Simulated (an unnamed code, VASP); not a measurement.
# Cross-check of SnPHO3 between VASP and the unnamed code, part 2 of 2

One calculation is typed for both programs; each brings its own data sets. How far apart do they land? The cell is taken from a series of runs on this material, whose earlier steps may have relaxed, scaled, displaced or heated it; both programs get it as it stands.

VASP 6.6.1 and the unnamed code.

So far: The structure; the unnamed code: single point, PBE, spin-orbit coupling.

## 3. VASP: single point, PBE, spin-orbit coupling

Level of this step: PBE, spin-orbit coupling; plane waves and PAW (Sn_d, H, P, O) (VASP).

The same cell, functional and mesh now go to VASP, with its own data sets.

Lines of VASP's logs that name or quote its potential files are left out.

File INCAR:

```
SYSTEM = SnPHO3
PREC = Accurate
ENCUT = 600
EDIFF = 1E-06
NELM = 200
ISMEAR = 0
SIGMA = 0.01
LREAL = .FALSE.
ALGO = Normal
GGA = PE
LNONCOLLINEAR = .TRUE.
MAGMOM = 0 0 0 0 0 0 0 0 0 0 0 0 0 0 0 0 0 0 0 0 0 0 0 0 0 0 0 0 0 0 0 0 0 0 0 0
NBANDS = 100
GGA_COMPAT = .FALSE.
LASPH = .TRUE.
LSORBIT = .TRUE.
LORBIT = 11
LWAVE = .FALSE.
LCHARG = .FALSE.
ISIF = 2
EFERMI = MIDGAP
KPAR = 2
```

File POSCAR:

```
SnPHO3
1.0
    3.5378500000     -6.1734000000      0.0000000000
    3.5378500000      6.1734000000      0.0000000000
   -2.4064519505      0.0000000000      4.0161146174
Sn H P O
2 2 2 6
Direct
    0.0346348397      0.7576168482      0.9413116492
    0.7576168482      0.0346348397      0.4413116492
    0.4125363365      0.3019608886      0.8969282820
    0.3019608886      0.4125363365      0.3969282820
    0.6386177545      0.3656956079      0.1089343280
    0.3656956079      0.6386177545      0.6089343280
    0.7626875130      0.6070401173      0.4190579079
    0.6070401173      0.7626875130      0.9190579079
    0.5656347291      0.1431609431      0.1739910490
    0.1431609431      0.5656347291      0.6739910490
    0.7922713772      0.3988630448      0.9166467840
    0.3988630448      0.7922713772      0.4166467840
```

File KPOINTS:

```
Automatic mesh
0
Gamma
4 4 6
0 0 0
```

Potentials, in the order of the species: Sn_d, H, P and O (PBE family, release 64).

On the command line:

```
mpirun -np 2 vasp_ncl
```

Numbers of over 12 decimals in the logs are rounded to 6 here.

The program printed:

```text
[banner, memory and clock lines left out]
running    2 mpi-ranks, on    1 nodes
 distrk:  each k-point on    1 cores,    2 groups
 distr:  one band on    1 cores,    1 groups

 POSCAR found type information on POSCAR SnH P O
 POSCAR found :  4 types and      12 ions
 LDA part: xc-table for (Slater+PW92), standard interpolation
 POSCAR, INCAR and KPOINTS ok, starting setup
 FFT: planning ... GRIDC
 FFT: planning ... GRID_SOFT
 FFT: planning ... GRID
 WAVECAR not read
 entering main loop
       N       E                     dE             d eps       ncg     rms          rms(c)
DAV:   1     0.116189795887E+04    0.11619E+04   -0.35606E+04 13340   0.203E+03
DAV:   2     0.170017838540E+03   -0.99188E+03   -0.92782E+03 13416   0.626E+02
DAV:   3    -0.606992736153E+02   -0.23072E+03   -0.22200E+03 13308   0.249E+02
DAV:   4    -0.820550863602E+02   -0.21356E+02   -0.20997E+02 14184   0.825E+01
DAV:   5    -0.829500139456E+02   -0.89493E+00   -0.88991E+00 15088   0.167E+01    0.288E+01
DAV:   6    -0.733528306354E+02    0.95972E+01   -0.34990E+01 19036   0.363E+01    0.159E+01
DAV:   7    -0.733855094750E+02   -0.32679E-01   -0.31199E+00 15872   0.970E+00    0.486E+00
DAV:   8    -0.733197806806E+02    0.65729E-01   -0.31339E-01 15320   0.349E+00    0.225E+00
DAV:   9    -0.733140893912E+02    0.56913E-02   -0.59987E-02 17256   0.200E+00    0.405E-01
DAV:  10    -0.733159267670E+02   -0.18374E-02   -0.12549E-02 13976   0.693E-01    0.260E-01
DAV:  11    -0.733167187189E+02   -0.79195E-03   -0.24793E-03 16416   0.366E-01    0.140E-01
DAV:  12    -0.733169267489E+02   -0.20803E-03   -0.44063E-04 14904   0.136E-01    0.644E-02
DAV:  13    -0.733170528000E+02   -0.12605E-03   -0.30447E-04 15392   0.114E-01    0.272E-02
DAV:  14    -0.733170780403E+02   -0.25240E-04   -0.40881E-05 15808   0.542E-02    0.126E-02
DAV:  15    -0.733170839595E+02   -0.59192E-05   -0.24227E-05 14848   0.266E-02    0.709E-03
DAV:  16    -0.733170851022E+02   -0.11427E-05   -0.17620E-06 12248   0.107E-02    0.370E-03
DAV:  17    -0.733170857629E+02   -0.66078E-06   -0.13615E-06 10976   0.824E-03
   1 F= -.73317086E+02 E0= -.73317086E+02  d E =0.000000E+00  mag=    -0.0000     0.0000     0.0000
```

OUTCAR, selected parts (step 3):

```text
ion  position               nearest neighbor table
   1  0.035  0.758  0.941-  10 2.17  11 2.19   7 2.24  12 2.80   5 3.26
   2  0.758  0.035  0.441-   9 2.17  12 2.19   8 2.24  11 2.80   6 3.26
   3  0.413  0.302  0.897-   5 1.41
   4  0.302  0.413  0.397-   6 1.41
   5  0.639  0.366  0.109-   3 1.41   9 1.54   7 1.54  11 1.55   1 3.26
   6  0.366  0.639  0.609-   4 1.41  10 1.54   8 1.54  12 1.55   2 3.26
   7  0.763  0.607  0.419-   5 1.54   1 2.24
   8  0.607  0.763  0.919-   6 1.54   2 2.24
   9  0.566  0.143  0.174-   5 1.54   2 2.17
  10  0.143  0.566  0.674-   6 1.54   1 2.17
  11  0.792  0.399  0.917-   5 1.55   1 2.19   2 2.80
  12  0.399  0.792  0.417-   6 1.55   2 2.19   1 2.80

  LATTYP: Found a base centered monoclinic cell.
 ALAT       =     7.0757000000
 B/A-ratio  =     1.7449580960
 C/A-ratio  =     0.6616871829
 COS(beta)  =    -0.5139904634

 Subroutine GETGRP returns: Found  2 space group operations
 (whereof  1 operations were pure point group operations)

The static configuration has the point symmetry C_1 .
 The point group associated with its full space group is C_1h.

 Found     60 irreducible k-points:

   k-points           NKPTS =     60   k-points in BZ     NKDIM =     60   number of bands    NBANDS=    100

   dimension x,y,z NGX =    60 NGY =   60 NGZ =   40
   dimension x,y,z NGXF=   120 NGYF=  120 NGZF=   80

   ENCUT  =  600.0 eV  44.10 Ry    6.64 a.u.  14.21 14.21  9.35*2*pi/ulx,y,z

   NELECT =      76.0000    total number of electrons

 k-points in reciprocal lattice and weights: Automatic mesh
   0.00000000  0.00000000  0.00000000       0.010
   0.25000000  0.00000000  0.00000000       0.021
  -0.25000000  0.00000000 -0.00000000       0.021
   0.50000000  0.00000000  0.00000000       0.021
   0.25000000  0.25000000  0.00000000       0.010
  -0.25000000 -0.25000000 -0.00000000       0.010
   0.50000000  0.25000000  0.00000000       0.021
   0.50000000 -0.25000000  0.00000000       0.021
  -0.25000000  0.25000000  0.00000000       0.021
[...]
-0.25000000  0.25000000  0.50000000       0.021
   0.50000000  0.50000000  0.50000000       0.010

 average (electrostatic) potential at core
       1-103.0733       2-103.0733       3 -33.8173       4 -33.8173       5 -86.7365
       6 -86.7365       7 -71.9760       8 -71.9760       9 -72.1314      10 -72.1314
      11 -72.1735      12 -72.1735

 E-fermi :   4.4303

 k-point     1 :       0.0000    0.0000    0.0000
  band No.  band energies     occupation
    ...
     72       0.9751      1.00000
     73       1.8074      1.00000
     74       1.8074      1.00000
     75       2.6542      1.00000
     76       2.6542      1.00000
     77       6.3818      0.00000
     78       6.3818      0.00000
     79       7.5275      0.00000
     80       7.5275      0.00000
     81       7.7491      0.00000
    ...

 k-point     2 :       0.2500    0.0000    0.0000
  band No.  band energies     occupation
    ...
     72       0.9521      1.00000
     73       1.7860      1.00000
     74       1.7972      1.00000
     75       2.5242      1.00000
     76       2.5367      1.00000
     77       6.5681      0.00000
     78       6.6469      0.00000
     79       7.3098      0.00000
     80       7.4608      0.00000
     81       7.5903      0.00000
    ...

 k-point     3 :      -0.2500    0.0000   -0.0000
  band No.  band energies     occupation
    ...
     72       0.9521      1.00000
     73       1.7860      1.00000
     74       1.7972      1.00000
     75       2.5242      1.00000
     76       2.5367      1.00000
     77       6.5681      0.00000
     78       6.6469      0.00000
     79       7.3098      0.00000
     80       7.4608      0.00000
     81       7.5903      0.00000
    ...

  Total        1.9151405      1.0349021      1.8099504      0.0000000      0.0000000     -0.5373009
  in kB       17.4908656      9.4517001     16.5301704      0.0000000      0.0000000     -4.9071379
  external PRESSURE =      14.4909120 kB  Pullay stress =       0.0000000 kB

  energy-cutoff  :      600.00
  volume of cell :      175.43
      direct lattice vectors                 reciprocal lattice vectors
     3.537850000 -6.173400000  0.000000000     0.141328773 -0.080992646  0.084684063
     3.537850000  6.173400000  0.000000000     0.141328773  0.080992646  0.084684063
    -2.406451951  0.000000000  4.016114617     0.000000000  0.000000000  0.248996878

 POSITION                                       TOTAL-FORCE (eV/Angst)
 -----------------------------------------------------------------------------------
      0.53765      4.46326      3.78042         0.027781      0.041250      0.033705
      1.74087     -4.46326      1.77236         0.027781     -0.041250      0.033705
      0.36937     -0.68263      3.60217         0.015274     -0.031834      0.025815
      1.57260      0.68263      1.59411         0.015274      0.031834      0.025815
      3.29096     -1.68486      0.43749        -0.011897     -0.009982     -0.023682
      2.08774      1.68486      2.44555        -0.011897      0.009982     -0.023682
      3.83745     -0.96087      1.68298        -0.027234     -0.040696     -0.043162
      2.63422      0.96087      3.69104        -0.027234      0.040696     -0.043162
      2.08891     -2.60810      0.69877         0.061992      0.053848     -0.024877
      0.88569      2.60810      2.70683         0.061992     -0.053848     -0.024877
      2.00819     -2.42867      3.68136        -0.065915      0.030508      0.032201
      3.21141      2.42867      1.67330        -0.065915     -0.030508      0.032201
 -----------------------------------------------------------------------------------
    total drift:                               -0.001283      0.000000      0.000691

  FREE ENERGIE OF THE ION-ELECTRON SYSTEM (eV)
  ---------------------------------------------------
  free  energy   TOTEN  =       -73.3170857629 eV

  energy  without entropy=      -73.3170857629  energy(sigma->0) =      -73.31708576

 Spin-Orbit-Coupling matrix elements
 Ion:    1  E_soc:     -0.0676272
 Ion:    2  E_soc:     -0.0676272
 Ion:    3  E_soc:      0.0000000
 Ion:    4  E_soc:      0.0000000
 Ion:    5  E_soc:     -0.0006206
 Ion:    6  E_soc:     -0.0006206
 Ion:    7  E_soc:     -0.0002399
 Ion:    8  E_soc:     -0.0002399
 Ion:    9  E_soc:     -0.0002458
 Ion:   10  E_soc:     -0.0002458
 Ion:   11  E_soc:     -0.0002596
 Ion:   12  E_soc:     -0.0002596

 total charge
# of ion       s       p       d       tot
------------------------------------------
    1        1.365   0.612  10.045  12.022
    2        1.365   0.612  10.045  12.022
    3        0.601   0.023   0.000   0.624
    4        0.601   0.023   0.000   0.624
    5        0.934   1.507   0.000   2.440
    6        0.934   1.507   0.000   2.440
    7        1.569   3.563   0.000   5.132
    8        1.569   3.563   0.000   5.132
    9        1.566   3.581   0.000   5.146
   10        1.566   3.581   0.000   5.146
   11        1.568   3.558   0.000   5.127
   12        1.568   3.558   0.000   5.127
--------------------------------------------------
tot         15.205  25.686  20.090  60.981

 magnetization (x)
# of ion       s       p       d       tot
------------------------------------------
    1       -0.000  -0.000  -0.000  -0.000
    2        0.000   0.000   0.000   0.000
    3       -0.000  -0.000   0.000  -0.000
    4        0.000   0.000   0.000   0.000
    5        0.000   0.000   0.000   0.000
    6       -0.000  -0.000   0.000  -0.000
    7        0.000   0.000   0.000   0.000
    8       -0.000  -0.000   0.000  -0.000
    9        0.000  -0.000   0.000  -0.000
   10       -0.000   0.000   0.000   0.000
   11       -0.000   0.000   0.000  -0.000
   12        0.000  -0.000   0.000   0.000
--------------------------------------------------
tot          0.000   0.000   0.000   0.000

 magnetization (y)
# of ion       s       p       d       tot
------------------------------------------
    1        0.000  -0.000   0.000   0.000
    2        0.000  -0.000   0.000   0.000
    3       -0.000   0.000   0.000  -0.000
    4       -0.000   0.000   0.000  -0.000
    5        0.000   0.000   0.000   0.000
    6        0.000   0.000   0.000   0.000
    7        0.000  -0.000   0.000   0.000
    8        0.000  -0.000   0.000   0.000
    9       -0.000  -0.000   0.000  -0.000
   10       -0.000  -0.000   0.000  -0.000
   11       -0.000  -0.000   0.000  -0.000
   12       -0.000  -0.000   0.000  -0.000
--------------------------------------------------
tot         -0.000  -0.000   0.000  -0.000

 magnetization (z)
# of ion       s       p       d       tot
------------------------------------------
    1       -0.000   0.000  -0.000   0.000
    2        0.000  -0.000   0.000  -0.000
    3       -0.000  -0.000   0.000  -0.000
    4        0.000   0.000   0.000   0.000
    5        0.000  -0.000   0.000  -0.000
    6       -0.000   0.000   0.000   0.000
    7       -0.000  -0.000   0.000  -0.000
    8        0.000   0.000   0.000   0.000
    9       -0.000  -0.000   0.000  -0.000
   10        0.000   0.000   0.000   0.000
   11        0.000   0.000   0.000   0.000
   12       -0.000  -0.000   0.000  -0.000
--------------------------------------------------
tot          0.000   0.000   0.000   0.000

[... 3 further parts left out ...]
```

The run ends at a pressure of 1.45 GPa, with forces up to 0.086 eV/Å.

## 4. Differences

Known differences besides the potentials themselves: spin-orbit coupling enters by fully relativistic files in the unnamed code and inside the spheres in VASP; fixed occupations in the unnamed code, narrow Gaussian smearing in VASP; the cutoff is 420 eV in the unnamed code and 600 eV in VASP. Total energies have different zeros and are not compared.

Both answers:

```tsv
quantity	unnamed code	VASP	difference
pressure (GPa)	1.81	1.45	+0.36
gap on the k mesh (eV)	3.565	3.552	+0.012
```

Forces on 7 of the 12 atoms, those with the largest forces and the largest differences (eV/Å; atoms numbered as in POSCAR):

```tsv
atom	unnamed code x, y, z	VASP x, y, z
Sn1	-0.008, 0.008, -0.009	0.028, 0.041, 0.034
O7	0.001, -0.009, 0.019	-0.027, -0.041, -0.043
O8	0.001, 0.009, 0.019	-0.027, 0.041, -0.043
O9	-0.005, -0.006, -0.003	0.062, 0.054, -0.025
O10	-0.005, 0.006, -0.003	0.062, -0.054, -0.025
O11	0.003, 0.008, 0.003	-0.066, 0.031, 0.032
O12	0.003, -0.008, 0.003	-0.066, -0.031, 0.032
```

The forces differ by 39 meV/Å r.m.s., where the r.m.s. force is 0.008 eV/Å in the unnamed code and 0.037 eV/Å in VASP: the atoms lie near their places of rest in the unnamed code, so a percentage would say little (all taken over all components). A gap on the mesh is an upper bound, since the band edges may lie between its points.

## 5. Summary of results

```
r.m.s. force difference (single point, PBE, spin-orbit coupling) : 39 meV/Å
```

What this shows: The r.m.s. force difference is 39 meV/Å (single point, PBE, spin-orbit coupling), beyond the 12 meV/Å picked in this series as the mark of a large difference. What causes the difference of the single point, PBE, spin-orbit coupling pair stays open here. Such differences can come from data sets, numerical settings and the points named under the comparisons, not from the functional's error against experiment.

[Lines on the potential files, build, host, timing and source positions are cut from VASP's logs without a mark.]

[Logs are printed without paths, hosts, clocks, repeated set-up lines and the standing remarks that a program may print on its own settings, such as how far it seeks lower states.]

[Hosts, paths, dates, database ids (printed as entryN), source tags and the programs' standing remarks are cut or masked in the printed files.]

[VASP runs that did not converge can be left out without a line of their own.]
